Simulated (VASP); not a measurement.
## In: cell size against the level of theory

Aim: relax In at several levels and hold each cell against experiment. The levels: PBE, LDA, r2SCAN and PBE + D3(BJ). LASPH is on for some levels and off for others; the table marks which. The start is a cell from a database of measured crystal structures.

Main program and level: VASP 6.6.1; PBE; plane waves and PAW (In_d), in the first sound run; inputs show where later runs differ.

### 1. The structure

Before any relaxation, the start is as follows. The structure is tetragonal, space group I4/mmm (No. 139). Conventional cell: a = 3.251 Å, b = 3.251 Å, c = 4.947 Å, α = 90.00°, β = 90.00°, γ = 90.00°. Nearest to In lie 12 In at 3.25 to 3.38 Å.

### 2. Relaxation with PBE

The start need not lie at this functional's minimum. ISIF = 3 frees volume, shape and positions, and EDIFFG sets the threshold on forces and stress at which the search stops. PBE, the usual starting point, adds the gradient of the density.

File INCAR:

```
SYSTEM = In
PREC = Accurate
ENCUT = 520
EDIFF = 1E-06
NELM = 100
ISMEAR = -1
SIGMA = 0.05
LREAL = .FALSE.
ALGO = Normal
GGA = PE
NBANDS = 12
LORBIT = 11
LWAVE = .FALSE.
LCHARG = .FALSE.
KPAR = 2
IBRION = 2
NSW = 60
ISIF = 3
EDIFFG = -0.01
```

File POSCAR:

```
In
1.0
   -1.6254700000      1.6254700000      2.4737000000
    1.6254700000     -1.6254700000      2.4737000000
    1.6254700000      1.6254700000     -2.4737000000
In
1
Direct
    0.0000000000      0.0000000000      0.0000000000
```

File KPOINTS:

```
Automatic mesh
0
Gamma
10 10 10
0 0 0
```

Potentials, in the order of the species: In_d (PBE family, release 64).

The run is started by

```bash
$ mpirun -np 2 vasp_std
```

Output:

```text
[banner, memory and clock lines left out]
running    2 mpi-ranks, on    1 nodes
 distrk:  each k-point on    1 cores,    2 groups
 distr:  one band on    1 cores,    1 groups

 POSCAR found type information on POSCAR In
 POSCAR found :  1 types and       1 ions
 LDA part: xc-table for (Slater+PW92), standard interpolation
 POSCAR, INCAR and KPOINTS ok, starting setup
 FFT: planning ... GRIDC
 FFT: planning ... GRID_SOFT
 FFT: planning ... GRID
 WAVECAR not read
 entering main loop
       N       E                     dE             d eps       ncg     rms          rms(c)
DAV:   1     0.790980229555E+02    0.79098E+02   -0.62688E+03  2480   0.137E+03
DAV:   2     0.127328892017E+01   -0.77825E+02   -0.75931E+02  2540   0.295E+02
DAV:   3    -0.249909587340E+01   -0.37724E+01   -0.37622E+01  2956   0.644E+01
DAV:   4    -0.258225535609E+01   -0.83159E-01   -0.83129E-01  3112   0.970E+00
DAV:   5    -0.258590515550E+01   -0.36498E-02   -0.36497E-02  3396   0.180E+00    0.230E+00
DAV:   6    -0.256300560337E+01    0.22900E-01   -0.36477E-02  3144   0.391E+00    0.115E+00
DAV:   7    -0.255855774591E+01    0.44479E-02   -0.11567E-02  3192   0.204E+00    0.257E-01
DAV:   8    -0.255829040155E+01    0.26734E-03   -0.92255E-04  3444   0.507E-01    0.317E-02
DAV:   9    -0.255829718877E+01   -0.67872E-05   -0.13288E-05  3456   0.500E-02    0.159E-02
DAV:  10    -0.255829795172E+01   -0.76294E-06   -0.13910E-06  2828   0.124E-02
   1 F= -.25582980E+01 E0= -.25566324E+01  d E =-.255830E+01
 curvature:   0.00 expect dE= 0.000E+00 dE for cont linesearch  0.000E+00
 trial: gam= 0.00000 g(F)=  0.938E-63 g(S)=  0.217E-01 ort = 0.000E+00 (trialstep = 0.100E+01)
 search vector abs. value=  0.217E-01
 bond charge predicted
       N       E                     dE             d eps       ncg     rms          rms(c)
DAV:   1    -0.290546973981E+01   -0.34717E+00   -0.84059E+00  3068   0.608E+01    0.334E+00
DAV:   2    -0.262426498661E+01    0.28120E+00   -0.59103E-01  2992   0.153E+01    0.135E+00
DAV:   3    -0.257428495187E+01    0.49980E-01   -0.14134E-01  3612   0.754E+00    0.426E-01
DAV:   4    -0.257170057075E+01    0.25844E-02   -0.53868E-03  2892   0.104E+00    0.180E-01
DAV:   5    -0.257124961929E+01    0.45095E-03   -0.82144E-04  3008   0.414E-01    0.782E-02
DAV:   6    -0.257127782715E+01   -0.28208E-04   -0.99203E-05  3640   0.112E-01    0.151E-02
DAV:   7    -0.257127608431E+01    0.17428E-05   -0.65823E-06  3112   0.438E-02    0.594E-03
DAV:   8    -0.257127604681E+01    0.37503E-07   -0.17382E-07  1504   0.708E-03
   2 F= -.25712760E+01 E0= -.25699237E+01  d E =-.129781E-01
[...]
3 F= -.25719965E+01 E0= -.25706137E+01  d E =-.136986E-01
[...]
4 F= -.25750233E+01 E0= -.25738073E+01  d E =-.302677E-02
[...]
5 F= -.25768142E+01 E0= -.25757032E+01  d E =-.481769E-02
 curvature:  -1.58 expect dE=-0.489E-04 dE for cont linesearch -0.421E-04
 ZBRENT: extrapolating
 opt :   2.5714  next Energy=    -2.576847 (dE=-0.485E-02)
 bond charge predicted
       N       E                     dE             d eps       ncg     rms          rms(c)
DAV:   1    -0.257768327408E+01   -0.86963E-03   -0.27215E-02  3096   0.194E+00    0.162E-01
DAV:   2    -0.257712382449E+01    0.55945E-03   -0.74564E-04  2940   0.567E-01    0.921E-02
DAV:   3    -0.257687396917E+01    0.24986E-03   -0.31381E-04  3644   0.461E-01    0.311E-02
DAV:   4    -0.257686928141E+01    0.46878E-05   -0.32363E-05  3052   0.886E-02    0.159E-02
DAV:   5    -0.257686907390E+01    0.20751E-06   -0.18736E-06  2584   0.284E-02
   6 F= -.25768691E+01 E0= -.25757450E+01  d E =-.487256E-02
 curvature:  -1.23 expect dE=-0.552E-05 dE for cont linesearch -0.548E-05
 trial: gam=-0.03204 g(F)=  0.692E-58 g(S)=  0.449E-05 ort = 0.129E-03 (trialstep = 0.136E+01)
 search vector abs. value=  0.515E-07
 reached required accuracy - stopping structural energy minimisation
```

Run time: 1.9 min. Hardware: 2 MPI ranks of AMD EPYC 7R43, shared host; peak memory 0.29 GiB; 3.7 min of CPU time.

Lines that name or quote the potential files are left out of all logs, and their timing lines are given in words.

OUTCAR, selected parts (step 2):

```text
ion  position               nearest neighbor table
   1  0.000  0.000  0.000-

  LATTYP: Found a body centered tetragonal cell.
 ALAT       =     3.2509400000
 C/A-ratio  =     1.5218367611

 Subroutine GETGRP returns: Found 16 space group operations
 (whereof 16 operations were pure point group operations)

The static configuration has the point symmetry D_4h.

 Found    102 irreducible k-points:

   k-points           NKPTS =    102   k-points in BZ     NKDIM =    102   number of bands    NBANDS=     12

   dimension x,y,z NGX =    28 NGY =   28 NGZ =   28
   dimension x,y,z NGXF=    56 NGYF=   56 NGZF=   56

   ENCUT  =  520.0 eV  38.22 Ry    6.18 a.u.   6.28  6.28  6.28*2*pi/ulx,y,z

   NELECT =      13.0000    total number of electrons

 k-points in reciprocal lattice and weights: Automatic mesh
   0.00000000  0.00000000  0.00000000       0.001
   0.10000000  0.00000000 -0.00000000       0.008
   0.20000000  0.00000000 -0.00000000       0.008
   0.30000000  0.00000000  0.00000000       0.008
   0.40000000  0.00000000  0.00000000       0.008
   0.50000000  0.00000000 -0.00000000       0.004
   0.10000000  0.10000000 -0.00000000       0.008
   0.20000000  0.10000000 -0.00000000       0.016
   0.30000000  0.10000000 -0.00000000       0.016
[...]
-0.40000000 -0.40000000  0.40000000       0.002
   0.50000000  0.50000000  0.50000000       0.001

 average (electrostatic) potential at core
       1 -94.2838

 E-fermi :   6.9689

 k-point     1 :       0.0000    0.0000    0.0000
  band No.  band energies     occupation
    ...
      2      -7.5688      2.00000
      3      -7.5688      2.00000
      4      -7.4208      2.00000
      5      -7.4170      2.00000
      6      -2.2165      2.00000
      7      17.1929      0.00000
      8      17.1929      0.00000
      9      17.1996      0.00000
     10      18.4454      0.00000
     11      20.6398      0.00000
    ...

 k-point     2 :       0.1000    0.0000   -0.0000
  band No.  band energies     occupation
    ...
      2      -7.5561      2.00000
      3      -7.5543      2.00000
      4      -7.4216      2.00000
      5      -7.4181      2.00000
      6      -2.0050      2.00000
      7      14.9574      0.00000
      8      16.8433      0.00000
      9      16.8472      0.00000
     10      18.1726      0.00000
     11      21.2611      0.00000
    ...

 k-point     3 :       0.2000    0.0000   -0.0000
  band No.  band energies     occupation
    ...
      2      -7.5346      2.00000
      3      -7.5324      2.00000
      4      -7.4069      2.00000
      5      -7.4048      2.00000
      6      -1.3635      2.00000
      7      11.6365      0.00000
      8      16.1915      0.00000
      9      16.2108      0.00000
     10      18.0326      0.00000
     11      21.3268      0.00000
    ...

  Total        0.0030649      0.0030649     -0.0086205      0.0000000     -0.0000000      0.0000000
  in kB        0.1794632      0.1794632     -0.5047624      0.0000000     -0.0000000      0.0000000
  external PRESSURE =      -0.0486120 kB  Pullay stress =       0.0000000 kB

  energy-cutoff  :      520.00
  volume of cell :       27.36
      direct lattice vectors                 reciprocal lattice vectors
    -1.689648964  1.689648964  2.396093921     0.000000000  0.295919455  0.208672955
     1.689648964 -1.689648964  2.396093921     0.295919455  0.000000000  0.208672955
     1.689648964  1.689648964 -2.396093921     0.295919455  0.295919455  0.000000000

 POSITION                                       TOTAL-FORCE (eV/Angst)
 -----------------------------------------------------------------------------------
      0.00000      0.00000      4.79219         0.000000      0.000000      0.000000
 -----------------------------------------------------------------------------------
    total drift:                                0.000000     -0.000000      0.000000

  FREE ENERGIE OF THE ION-ELECTRON SYSTEM (eV)
  ---------------------------------------------------
  free  energy   TOTEN  =        -2.5768690739 eV

  energy  without entropy=       -2.5746208721  energy(sigma->0) =       -2.57574497

 reached required accuracy - stopping structural energy minimisation

 total charge
# of ion       s       p       d       tot
------------------------------------------
    1        1.003   0.466   9.847  11.316

[... 3 further parts left out ...]
```

CONTCAR:

```
In
   1.00000000000000
    -1.6896489641613281    1.6896489641613281    2.3960939208633061
     1.6896489641613281   -1.6896489641613281    2.3960939208633061
     1.6896489641613281    1.6896489641613281   -2.3960939208633061
  In
     1
Direct
     1.0000000000000000    1.0000000000000000    0.0000000000000000
```

This run has no spin polarisation. Its electron count is odd, so without a moment it is a metal by construction. The k-mesh is coarse for a metal. The run keeps the 16 symmetry operations of its start, so it cannot find a distortion of lower symmetry.

Relaxation path:

| step | energy less that of the first step (eV) | largest force (eV/Å) | pressure (GPa) | volume (Å³) |
| --- | --- | --- | --- | --- |
| 1 | 0.0000 | 0.0000 | 1.96 | 26.14 |
| 2 | -0.0130 | 0.0000 | 0.03 | 27.37 |
| 3 | -0.0137 | 0.0000 | -0.49 | 27.75 |
| 4 | -0.0167 | 0.0000 | -0.26 | 27.60 |
| 5 | -0.0185 | 0.0000 | 0.01 | 27.40 |
| 6 | -0.0186 | 0.0000 | 0.00 | 27.36 |

| cell as run | before | after | change |
| --- | --- | --- | --- |
| a (Å) | 3.377 | 3.384 | +0.2 % |
| b (Å) | 3.377 | 3.384 | +0.2 % |
| c (Å) | 3.377 | 3.384 | +0.2 % |
| α (°) | 122.45 | 120.09 | -1.9 % |
| β (°) | 122.45 | 120.09 | -1.9 % |
| γ (°) | 85.80 | 89.84 | +4.7 % |
| volume (Å³/atom) | 26.14 | 27.36 | +4.7 % |

The relaxed structure:

```
In
1.0
    -1.68965    1.68965    2.39609
     1.68965   -1.68965    2.39609
     1.68965    1.68965   -2.39609
In
1
Direct
  0.00000 0.00000 0.00000
```

This step gave:

```yaml
electrons: 13
bands: 12
irreducible_k_points: 102
symmetry_operations: 16
free_energy_toten: -2.577 eV
energy_at_zero_smearing: -2.576 eV
fermi_energy: 6.969 eV
pressure: -0.004861 GPa
metallic: yes
scf_cycles_over_all_ionic_steps: 42
```

It ends with forces that vanish by symmetry and a pressure of 0.00 GPa. The volume lies +4.7 % from that of the database's start.

### 3. Relaxation with LDA

This step: LDA; plane waves and PAW (In_d) (VASP 6.6.1).

LDA, the lowest rung, knows the local density alone.

INCAR: that of step 2 with these lines changed.

```diff
@@ -9,3 +9,3 @@
 ALGO = Normal
-GGA = PE
+GGA = CA
 NBANDS = 12
```

POSCAR is that of step 2.

KPOINTS is that of step 2.

The run is started by

```bash
$ mpirun -np 2 vasp_std
```

Output:

```text
[banner, memory and clock lines left out]
running    2 mpi-ranks, on    1 nodes
 distrk:  each k-point on    1 cores,    2 groups
 distr:  one band on    1 cores,    1 groups

 POSCAR found type information on POSCAR In
 POSCAR found :  1 types and       1 ions
|                                                                             |
|               ----> ADVICE to this user running VASP <----                  |
|                                                                             |
|     You enforced a specific xc type in the INCAR file but a different       |
|     [... a line on the potential file left out ...]
|     I HOPE YOU KNOW WHAT YOU ARE DOING!                                     |
|                                                                             |

 LDA part: xc-table for (Slater(with rela. corr.)+CA(PZ))
 , standard interpolation
 POSCAR, INCAR and KPOINTS ok, starting setup
 FFT: planning ... GRIDC
 FFT: planning ... GRID_SOFT
 FFT: planning ... GRID
 WAVECAR not read
 entering main loop
       N       E                     dE             d eps       ncg     rms          rms(c)
DAV:   1     0.788892033499E+02    0.78889E+02   -0.62396E+03  2476   0.136E+03
DAV:   2     0.507208494191E+00   -0.78382E+02   -0.76461E+02  2540   0.293E+02
DAV:   3    -0.323075962648E+01   -0.37380E+01   -0.37278E+01  2948   0.641E+01
DAV:   4    -0.331334147989E+01   -0.82582E-01   -0.82549E-01  3096   0.963E+00
DAV:   5    -0.331715932332E+01   -0.38178E-02   -0.38177E-02  3388   0.185E+00    0.258E+00
DAV:   6    -0.325963836797E+01    0.57521E-01   -0.10219E-01  3120   0.664E+00    0.107E+00
DAV:   7    -0.325106894709E+01    0.85694E-02   -0.22009E-02  3872   0.276E+00    0.283E-01
DAV:   8    -0.325012797171E+01    0.94098E-03   -0.82579E-04  2944   0.504E-01    0.187E-02
DAV:   9    -0.325012283536E+01    0.51363E-05   -0.19926E-05  3512   0.690E-02    0.147E-02
DAV:  10    -0.325012301134E+01   -0.17598E-06   -0.76125E-07  1908   0.106E-02
   1 F= -.32501230E+01 E0= -.32484396E+01  d E =-.325012E+01
 curvature:   0.00 expect dE= 0.000E+00 dE for cont linesearch  0.000E+00
 trial: gam= 0.00000 g(F)=  0.225E-61 g(S)=  0.321E-01 ort = 0.000E+00 (trialstep = 0.100E+01)
 search vector abs. value=  0.321E-01
 bond charge predicted
       N       E                     dE             d eps       ncg     rms          rms(c)
DAV:   1    -0.392323209945E+01   -0.67311E+00   -0.13474E+01  3112   0.709E+01    0.539E+00
DAV:   2    -0.334310012947E+01    0.58013E+00   -0.12687E+00  2952   0.256E+01    0.163E+00
DAV:   3    -0.327382545993E+01    0.69275E-01   -0.16942E-01  3780   0.876E+00    0.923E-01
DAV:   4    -0.326835114434E+01    0.54743E-02   -0.99433E-03  2632   0.129E+00    0.178E-01
DAV:   5    -0.326845934891E+01   -0.10820E-03   -0.68889E-04  3560   0.242E-01    0.122E-01
DAV:   6    -0.326849310610E+01   -0.33757E-04   -0.20694E-05  3680   0.557E-02    0.321E-02
DAV:   7    -0.326849447956E+01   -0.13735E-05   -0.37154E-06  3544   0.287E-02    0.549E-03
DAV:   8    -0.326849451888E+01   -0.39326E-07   -0.14220E-07  1540   0.559E-03
   2 F= -.32684945E+01 E0= -.32672606E+01  d E =-.183715E-01
[...]
3 F= -.32686120E+01 E0= -.32673746E+01  d E =-.184890E-01
[...]
4 F= -.32717745E+01 E0= -.32706291E+01  d E =-.316243E-02
[...]
5 F= -.32740780E+01 E0= -.32733787E+01  d E =-.546598E-02
[...]
6 F= -.32741891E+01 E0= -.32733275E+01  d E =-.557711E-02
[...]
7 F= -.32742449E+01 E0= -.32732654E+01  d E =-.563285E-02
[...]
8 F= -.32739175E+01 E0= -.32730319E+01  d E =-.530552E-02
 curvature:  -6.68 expect dE=-0.196E-02 dE for cont linesearch -0.194E-02
 ZBRENT: interpolating
 opt :   3.0507  next Energy=    -3.274255 (dE=-0.564E-02)
 bond charge predicted
       N       E                     dE             d eps       ncg     rms          rms(c)
DAV:   1    -0.328892945661E+01   -0.15012E-01   -0.51470E-01  3148   0.716E+00    0.650E-01
DAV:   2    -0.327951898099E+01    0.94105E-02   -0.11393E-02  3604   0.203E+00    0.417E-01
DAV:   3    -0.327421867392E+01    0.53003E-02   -0.51731E-03  3424   0.197E+00    0.980E-02
DAV:   4    -0.327425766063E+01   -0.38987E-04   -0.74504E-04  3040   0.299E-01    0.982E-02
DAV:   5    -0.327425614578E+01    0.15149E-05   -0.39236E-05  3836   0.978E-02    0.198E-02
DAV:   6    -0.327425607333E+01    0.72452E-07   -0.88363E-07  1592   0.161E-02
   9 F= -.32742561E+01 E0= -.32732701E+01  d E =-.564405E-02
 curvature:  -0.03 expect dE=-0.104E-06 dE for cont linesearch -0.919E-07
 trial: gam= 0.00000 g(F)=  0.188E-62 g(S)=  0.298E-05 ort =-0.100E-03 (trialstep = 0.142E+01)
 search vector abs. value=  0.298E-05
 reached required accuracy - stopping structural energy minimisation
```

It took 2.7 min on 2 MPI ranks; peak memory 0.27 GiB.

Parts of OUTCAR (step 3):

```text
The static configuration has the point symmetry D_4h.

 Found    102 irreducible k-points:

   NELECT =      13.0000    total number of electrons

 E-fermi :   7.8122

 k-point     1 :       0.0000    0.0000    0.0000
  band No.  band energies     occupation
    ...
      2      -6.7017      2.00000
      3      -6.7017      2.00000
      4      -6.4945      2.00000
      5      -6.4943      2.00000
      6      -2.1230      2.00000
      7      18.8784      0.00000
      8      18.8784      0.00000
      9      18.8791      0.00000
     10      19.6367      0.00000
     11      22.4376      0.00000
    ...

 k-point     2 :       0.1000    0.0000   -0.0000
  band No.  band energies     occupation
    ...
      2      -6.6823      2.00000
      3      -6.6822      2.00000
      4      -6.4963      2.00000
      5      -6.4961      2.00000
      6      -1.8932      2.00000
      7      16.4322      0.00000
      8      18.5045      0.00000
      9      18.5045      0.00000
     10      19.4938      0.00000
     11      23.1000      0.00000
    ...

  Total       -0.0049206     -0.0049206      0.0036623      0.0000000      0.0000000      0.0000000
  in kB       -0.3199158     -0.3199158      0.2381065      0.0000000      0.0000000      0.0000000
  external PRESSURE =      -0.1339083 kB  Pullay stress =       0.0000000 kB

  energy-cutoff  :      520.00
  volume of cell :       24.64
      direct lattice vectors                 reciprocal lattice vectors
    -1.633126965  1.633126965  2.309879158     0.000000000  0.306161132  0.216461540
     1.633126965 -1.633126965  2.309879158     0.306161132  0.000000000  0.216461540
     1.633126965  1.633126965 -2.309879158     0.306161132  0.306161132  0.000000000

 POSITION                                       TOTAL-FORCE (eV/Angst)
 -----------------------------------------------------------------------------------
     -0.00000      0.00000      0.00000        -0.000000      0.000000      0.000000
 -----------------------------------------------------------------------------------
    total drift:                                0.000000      0.000000      0.000000

  FREE ENERGIE OF THE ION-ELECTRON SYSTEM (eV)
  ---------------------------------------------------
  free  energy   TOTEN  =        -3.2742560733 eV

  energy  without entropy=       -3.2722840292  energy(sigma->0) =       -3.27327005

 total charge
# of ion       s       p       d       tot
------------------------------------------
    1        1.007   0.531   9.859  11.397

[... 8 parts as in an earlier step ...]

[... 5 further parts left out ...]
```

CONTCAR:

```
In
   1.00000000000000
    -1.6331269653130296    1.6331269653130296    2.3098791578376643
     1.6331269653130296   -1.6331269653130296    2.3098791578376643
     1.6331269653130296    1.6331269653130296   -2.3098791578376643
  In
     1
Direct
     0.0000000000000000    0.0000000000000000    0.0000000000000000
```

The PAW data sets were made with PBE, though LDA sets exist; this is a small mismatch.

The steps of the relaxation:

| step | energy less that of the first step (eV) | largest force (eV/Å) | pressure (GPa) | volume (Å³) |
| --- | --- | --- | --- | --- |
| 1 | 0.0000 | 0.0000 | -2.61 | 26.14 |
| 2 | -0.0184 | 0.0000 | 0.17 | 24.56 |
| 3 | -0.0185 | 0.0000 | 0.42 | 24.45 |
| 4 | -0.0217 | 0.0000 | 0.24 | 24.52 |
| 5 | -0.0240 | 0.0000 | -0.16 | 24.70 |
| 6 | -0.0241 | 0.0000 | -0.17 | 24.67 |
| 7 | -0.0241 | 0.0000 | -0.11 | 24.65 |
| 8 | -0.0238 | 0.0000 | 0.06 | 24.59 |
| 9 | -0.0241 | 0.0000 | -0.01 | 24.64 |

```
     cell as run  before   after  change
           a (Å)   3.377   3.266  -3.3 %
           b (Å)   3.377   3.266  -3.3 %
           c (Å)   3.377   3.266  -3.3 %
           α (°)  122.45  120.00  -2.0 %
           β (°)  122.45  120.00  -2.0 %
           γ (°)   85.80   89.99  +4.9 %
volume (Å³/atom)   26.14   24.64  -5.7 %
```

The relaxed structure:

```cif
data_structure
_symmetry_space_group_name_H-M 'P 1'
_symmetry_Int_Tables_number 1
_cell_length_a 3.2665
_cell_length_b 3.2665
_cell_length_c 3.2665
_cell_angle_alpha 120.004
_cell_angle_beta 120.004
_cell_angle_gamma 89.993
_cell_volume 24.64
loop_
_atom_site_label
_atom_site_type_symbol
_atom_site_fract_x
_atom_site_fract_y
_atom_site_fract_z
_atom_site_occupancy
In1 In 0.00000 0.00000 0.00000 1
```

Numbers from this step:

* free energy (TOTEN): -3.274 eV
* energy at zero smearing: -3.273 eV
* Fermi energy: 7.812 eV
* pressure: -0.01339 GPa
* SCF cycles over all ionic steps: 59

It ends at 24.64 Å³/atom, -5.7 % from the start, with -0.01 GPa left.

[end of part 1 of 2]

[Lines on the potential files, build, host, timing and source positions are cut from VASP's logs without a mark.]

[Logs are printed without paths, hosts, clocks, repeated set-up lines and the standing remarks that a program may print on its own settings, such as how far it seeks lower states.]

[Hosts, paths, dates, database ids (printed as entryN), source tags and the programs' standing remarks are cut or masked in the printed files.]

[A measured line is paired with the nearest computed mode of its activity, which favours agreement.]

[In band tables of VASP the shares of atoms and orbitals are scaled to a sum of 1 inside the atoms' spheres.]
